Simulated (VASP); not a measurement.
Set up this calculation in VASP 6.6.1, as the native input.

| Quantity | Value |
| --- | --- |
| Task | single point |
| Functional | PBEsol |
| Potentials or basis | VASP PAW PBE potentials, release 64 (Li_sv, Zn) |
| Cutoff | 520 eV |
| k mesh | 6 × 6 × 6 |
| Occupations | fermi-dirac, width 0.1 eV |
| Spin | no spin polarisation |
| Dipole correction | no |
| Further INCAR settings | ALGO = Normal; EDIFF = 1e-06; NBANDS = 18 |

The structure of Li3Zn lies in POSCAR:

```
Li3Zn
1.0
    0.0000000000      3.1718610000      3.1718610000
    3.1718610000      0.0000000000      3.1718610000
    3.1718610000      3.1718610000      0.0000000000
Li Zn
3 1
Direct
    0.2500000000      0.2500000000      0.2500000000
    0.7500000000      0.7500000000      0.7500000000
    0.5000000000      0.5000000000      0.5000000000
    0.0000000000      0.0000000000      0.0000000000
```

The cell comes from a database or a generator and needn't be the stable form of this composition.

These files were run (other wordings do the same):

INCAR

```
SYSTEM = Li3Zn
PREC = Accurate
ENCUT = 520
EDIFF = 1E-6
ISMEAR = -1
SIGMA = 0.1
LREAL = .False.
LASPH = .True.
NELM = 60
ALGO = Normal
ISIF = 2
LWAVE = .False.
LCHARG = .False.
GGA = PS
NBANDS = 18
```

KPOINTS

```
regular mesh
0
Gamma
  6 6 6
  0 0 0
```

Potentials or basis: VASP PAW PBE potentials, release 64 (Li_sv, Zn).

The run is started by

```sh
$ cat potpaw_PBE.64/Li_sv/POTCAR potpaw_PBE.64/Zn/POTCAR > POTCAR
$ mpirun -np 1 vasp_std > vasp.out
```

It gave:

```json
{
 "Band gap on the k mesh": "none (metal or under the smearing width)"
}
```

Wall time 48 s on 1 thread of AMD EPYC 7R13, on a shared host, peak memory 0.17 GiB.
